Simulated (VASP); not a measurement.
# TaAgO3 in VASP: a series of runs, part 2 of 2

VASP 6.6.1.

**3. Single point, r2SCAN**

Input file POSCAR:

```
TaAgO3
1.0
    3.9993700000      0.0000000000      0.0000000000
    0.0000000000      3.9993700000      0.0000000000
    0.0000000000      0.0000000000      3.9993700000
Ta Ag O
1 1 3
Direct
    0.0000000000      0.0000000000      0.0000000000
    0.5000000000      0.5000000000      0.5000000000
    0.0000000000      0.0000000000      0.5000000000
   -0.0125019691      0.5000000000      0.0000000000
    0.5000000000      0.0000000000      0.0000000000
```

Input file INCAR.step1:

```
SYSTEM = TaAgO3
PREC = Accurate
ENCUT = 520
ISMEAR = 0
SIGMA = 0.01
LREAL = .False.
LASPH = .True.
NELM = 80
NBANDS = 28
GGA = PE
ALGO = Normal
EDIFF = 1E-4
LWAVE = .True.
LCHARG = .False.
```

Input file INCAR.step2:

```
SYSTEM = TaAgO3
PREC = Accurate
ENCUT = 520
EDIFF = 1E-6
ISMEAR = 0
SIGMA = 0.01
LREAL = .False.
LASPH = .True.
NELM = 80
ALGO = Normal
ISIF = 2
LWAVE = .False.
LCHARG = .True.
METAGGA = R2SCAN
LMIXTAU = .True.
LELF = .True.
LVHAR = .True.
NBANDS = 28
ISTART = 1
```

Input file KPOINTS:

```
regular mesh
0
Gamma
  3 3 3
  0 0 0
```

Potentials or basis: VASP PAW PBE potentials, release 64 (Ta_pv, Ag, O).

Launch:

```
> cat potpaw_PBE.64/Ta_pv/POTCAR potpaw_PBE.64/Ag/POTCAR potpaw_PBE.64/O/POTCAR > POTCAR
> cp INCAR.step1 INCAR
> mpirun -np 1 vasp_std > vasp.out
> cp INCAR.step2 INCAR
> mpirun -np 1 vasp_std > vasp.out
```

Run time: 58 s. Hardware: 1 thread of Intel Xeon Platinum 8259CL at 2.50GHz (Skylake/Cascade Lake), shared host; peak memory 0.18 GiB.

Results (log left out):

| Item | Value |
| --- | --- |
| Free energy | -98.7684 eV |
| Pressure | -5.7 GPa |
| Largest force | 0.280 eV/Å |
| Band gap on the k mesh | 2.41 eV (least direct gap 2.75 eV) |

Forces on the atoms (eV/Å):
```
Ta   0.130  0.000  0.000
Ag   0.000  0.000  0.000
O    0.065  0.000  0.000
O    0.085  0.000  0.000
O   -0.280  0.000  0.000
```

Stress tensor (GPa, compression positive):
```
-5.67  0.00  0.00
 0.00 -5.81  0.00
 0.00  0.00 -5.70
```

Levels at points of the mesh, in eV from the valence-band top:
| k point | band 17 | band 18 | band 19 | band 20 | band 21 | band 22 | band 23 | band 24 |
| --- | --- | --- | --- | --- | --- | --- | --- | --- |
| (0.00, 0.00, 0.00) | -1.23 | -1.01 | -1.01 | -1.01 | 2.41 | 2.63 | 2.63 | 2.66 |

Caveat: the k points lie up to 0.52 Å⁻¹ apart; the PAW data sets were made with another functional, which shifts forces and pressure a little; spin-orbit coupling is left out, which moves the levels of the heavy elements; an odd mesh through Γ misses points on the zone boundary, where band edges can lie.

**4. Single point, r2SCAN**

Edit POSCAR of step 3 so:

```diff
@@ -11,3 +11,3 @@
     0.0000000000      0.0000000000      0.5000000000
-   -0.0125019691      0.5000000000      0.0000000000
+   -0.0062509845      0.5000000000      0.0000000000
     0.5000000000      0.0000000000      0.0000000000
```

Input file INCAR.step1:

```
SYSTEM = TaAgO3
PREC = Accurate ; ENCUT = 520
ISMEAR = 0 ; SIGMA = 0.01
LREAL = .False. ; LASPH = .True.
NELM = 60 ; NBANDS = 28
GGA = PE ; ALGO = Normal
EDIFF = 1E-4 ; LWAVE = .True.
LCHARG = .False.
```

Input file INCAR.step2:

```
SYSTEM = TaAgO3
PREC = Accurate ; ENCUT = 520
EDIFF = 1E-7 ; ISMEAR = 0
SIGMA = 0.01 ; LREAL = .False.
LASPH = .True. ; NELM = 60
ALGO = Normal ; ISIF = 2
LWAVE = .False. ; LCHARG = .False.
METAGGA = R2SCAN ; LMIXTAU = .True.
NBANDS = 28 ; ISTART = 1
```

Input file KPOINTS:

```
Automatic mesh
0
Gamma
  3 3 3
  0 0 0
```

Potentials or basis: VASP PAW PBE potentials, release 64 (Ta_pv, Ag, O).

Launch:

```
> cat potpaw_PBE.64/Ta_pv/POTCAR potpaw_PBE.64/Ag/POTCAR potpaw_PBE.64/O/POTCAR > POTCAR
> cp INCAR.step1 INCAR
> mpirun -np 1 vasp_std > vasp.out
> cp INCAR.step2 INCAR
> mpirun -np 1 vasp_std > vasp.out
```

OUTCAR:

```text
SYSTEM = TaAgO3
   PREC = Accurate
   ENCUT = 520
   EDIFF = 1E-7
   ISMEAR = 0
   LREAL = .False.
   LASPH = .True.
   NELM = 60
   ISIF = 2
   METAGGA = R2SCAN
   ISTART = 1

 ion  position               nearest neighbor table
   1  0.000  0.000  0.000-   3 2.00   5 2.00   3 2.00   5 2.00   4 2.00   4 2.00   2 3.46   2 3.46
                             2 3.46   2 3.46   2 3.46   2 3.46   2 3.46   2 3.46
[... 438 lines left out ...]
  --------------------------------------------------------------------------------------
  -------------------------------------------------------------------------------------
  Total       -2.2693926     -2.2837069     -2.2724866      0.0000000      0.0000000      0.0000000
  in kB      -56.8388741    -57.1973868    -56.9163659      0.0000000      0.0000000      0.0000000
  external PRESSURE =     -56.9842089 kB  Pullay stress =       0.0000000 kB

 VOLUME and BASIS-vectors are now :
 -----------------------------------------------------------------------------
  energy-cutoff  :      520.00
  volume of cell :       63.97
      direct lattice vectors                 reciprocal lattice vectors
     3.999370000  0.000000000  0.000000000     0.250039381  0.000000000  0.000000000
     0.000000000  3.999370000  0.000000000     0.000000000  0.250039381  0.000000000
     0.000000000  0.000000000  3.999370000     0.000000000  0.000000000  0.250039381

 POSITION                                       TOTAL-FORCE (eV/Angst)
 -----------------------------------------------------------------------------------
      0.00000      0.00000      0.00000         0.066829      0.000000      0.000000
      1.99968      1.99968      1.99968        -0.000266      0.000000      0.000000
      0.00000      0.00000      1.99968         0.032972      0.000000      0.000000
      3.97437      1.99968      0.00000         0.040128      0.000000      0.000000
      1.99968      0.00000      0.00000        -0.139663      0.000000      0.000000
 -----------------------------------------------------------------------------------
    total drift:                               -0.003172      0.000000     -0.000001

  FREE ENERGIE OF THE ION-ELECTRON SYSTEM (eV)
  ---------------------------------------------------
  free  energy   TOTEN  =       -98.7699764007 eV

  energy  without entropy=      -98.7699764007  energy(sigma->0) =      -98.76997640
```

OSZICAR.step1:

```text
N       E                     dE             d eps       ncg     rms          rms(c)
DAV:   1     0.322101655796E+03    0.32210E+03   -0.21738E+04   448   0.142E+03
DAV:   2    -0.273293830129E+02   -0.34943E+03   -0.33806E+03   516   0.380E+02
DAV:   3    -0.475258047786E+02   -0.20196E+02   -0.20050E+02   544   0.931E+01
DAV:   4    -0.477165877871E+02   -0.19078E+00   -0.19068E+00   516   0.964E+00
DAV:   5    -0.477185158544E+02   -0.19281E-02   -0.19280E-02   500   0.918E-01    0.330E+01
DAV:   6    -0.395016341627E+02    0.82169E+01   -0.34071E+01   464   0.421E+01    0.124E+01
DAV:   7    -0.392448032571E+02    0.25683E+00   -0.16987E+00   448   0.109E+01    0.894E+00
DAV:   8    -0.391893552923E+02    0.55448E-01   -0.49055E-01   492   0.567E+00    0.270E+00
DAV:   9    -0.391696089643E+02    0.19746E-01   -0.33318E-02   488   0.148E+00    0.490E-01
DAV:  10    -0.391674690646E+02    0.21399E-02   -0.11841E-02   500   0.809E-01    0.936E-02
DAV:  11    -0.391674940954E+02   -0.25031E-04   -0.38158E-04   492   0.150E-01
   1 F= -.39167494E+02 E0= -.39167494E+02  d E =-.446847E-53
```

Run time: 60 s. Hardware: 1 thread of Intel Xeon Platinum 8259CL at 2.50GHz (Skylake/Cascade Lake), shared host; peak memory 0.18 GiB.

What came out:

```yaml
Free_energy: -98.7700 eV
Pressure: -5.7 GPa
Largest_force: 0.140 eV/Å
Band_gap_on_the_k_mesh: 2.42 eV (least direct gap 2.75 eV)
```

Forces in eV/Å, atoms in the order of the input:
```
Ta   0.067  0.000  0.000
Ag   0.000  0.000  0.000
O    0.033  0.000  0.000
O    0.040  0.000  0.000
O   -0.140  0.000  0.000
```

Levels at points of the mesh, in eV from the valence-band top:
| k point | band 16 | band 17 | band 18 | band 19 | band 20 | band 21 | band 22 | band 23 | band 24 | band 25 |
| --- | --- | --- | --- | --- | --- | --- | --- | --- | --- | --- |
| (0.00, 0.00, 0.00) | -1.26 | -1.25 | -1.01 | -1.01 | -1.01 | 2.42 | 2.63 | 2.63 | 2.64 | 6.71 |

Caveat: the k points lie up to 0.52 Å⁻¹ apart; the PAW data sets were made with another functional, which shifts forces and pressure a little; spin-orbit coupling is left out, which moves the levels of the heavy elements; an odd mesh through Γ misses points on the zone boundary, where band edges can lie.

**5. The runs side by side**

```tsv
cell	gap on the mesh (eV)	pressure (GPa)	largest force (eV/Å)
as given, atomic positions A	2.42	-5.7	-
as given, atomic positions B	2.41	-5.7	0.28
as given, atomic positions C	2.42	-5.7	0.14
```

Alike in all rows: task single point; level r2SCAN; potentials or basis VASP PAW PBE potentials, release 64 (Ta_pv, Ag, O); no spin polarisation; k mesh 3 × 3 × 3; cutoff (eV) 520; smearing gaussian 0.01 eV.

Caveats: all runs use coarse meshes; the PAW data sets were made with another functional, which shifts forces and pressure a little; spin-orbit coupling is left out, which moves the levels of the heavy elements; an odd mesh through Γ misses points on the zone boundary, where band edges can lie.

Total energies depend on the potentials used, so only differences within one code and one set of settings carry meaning.
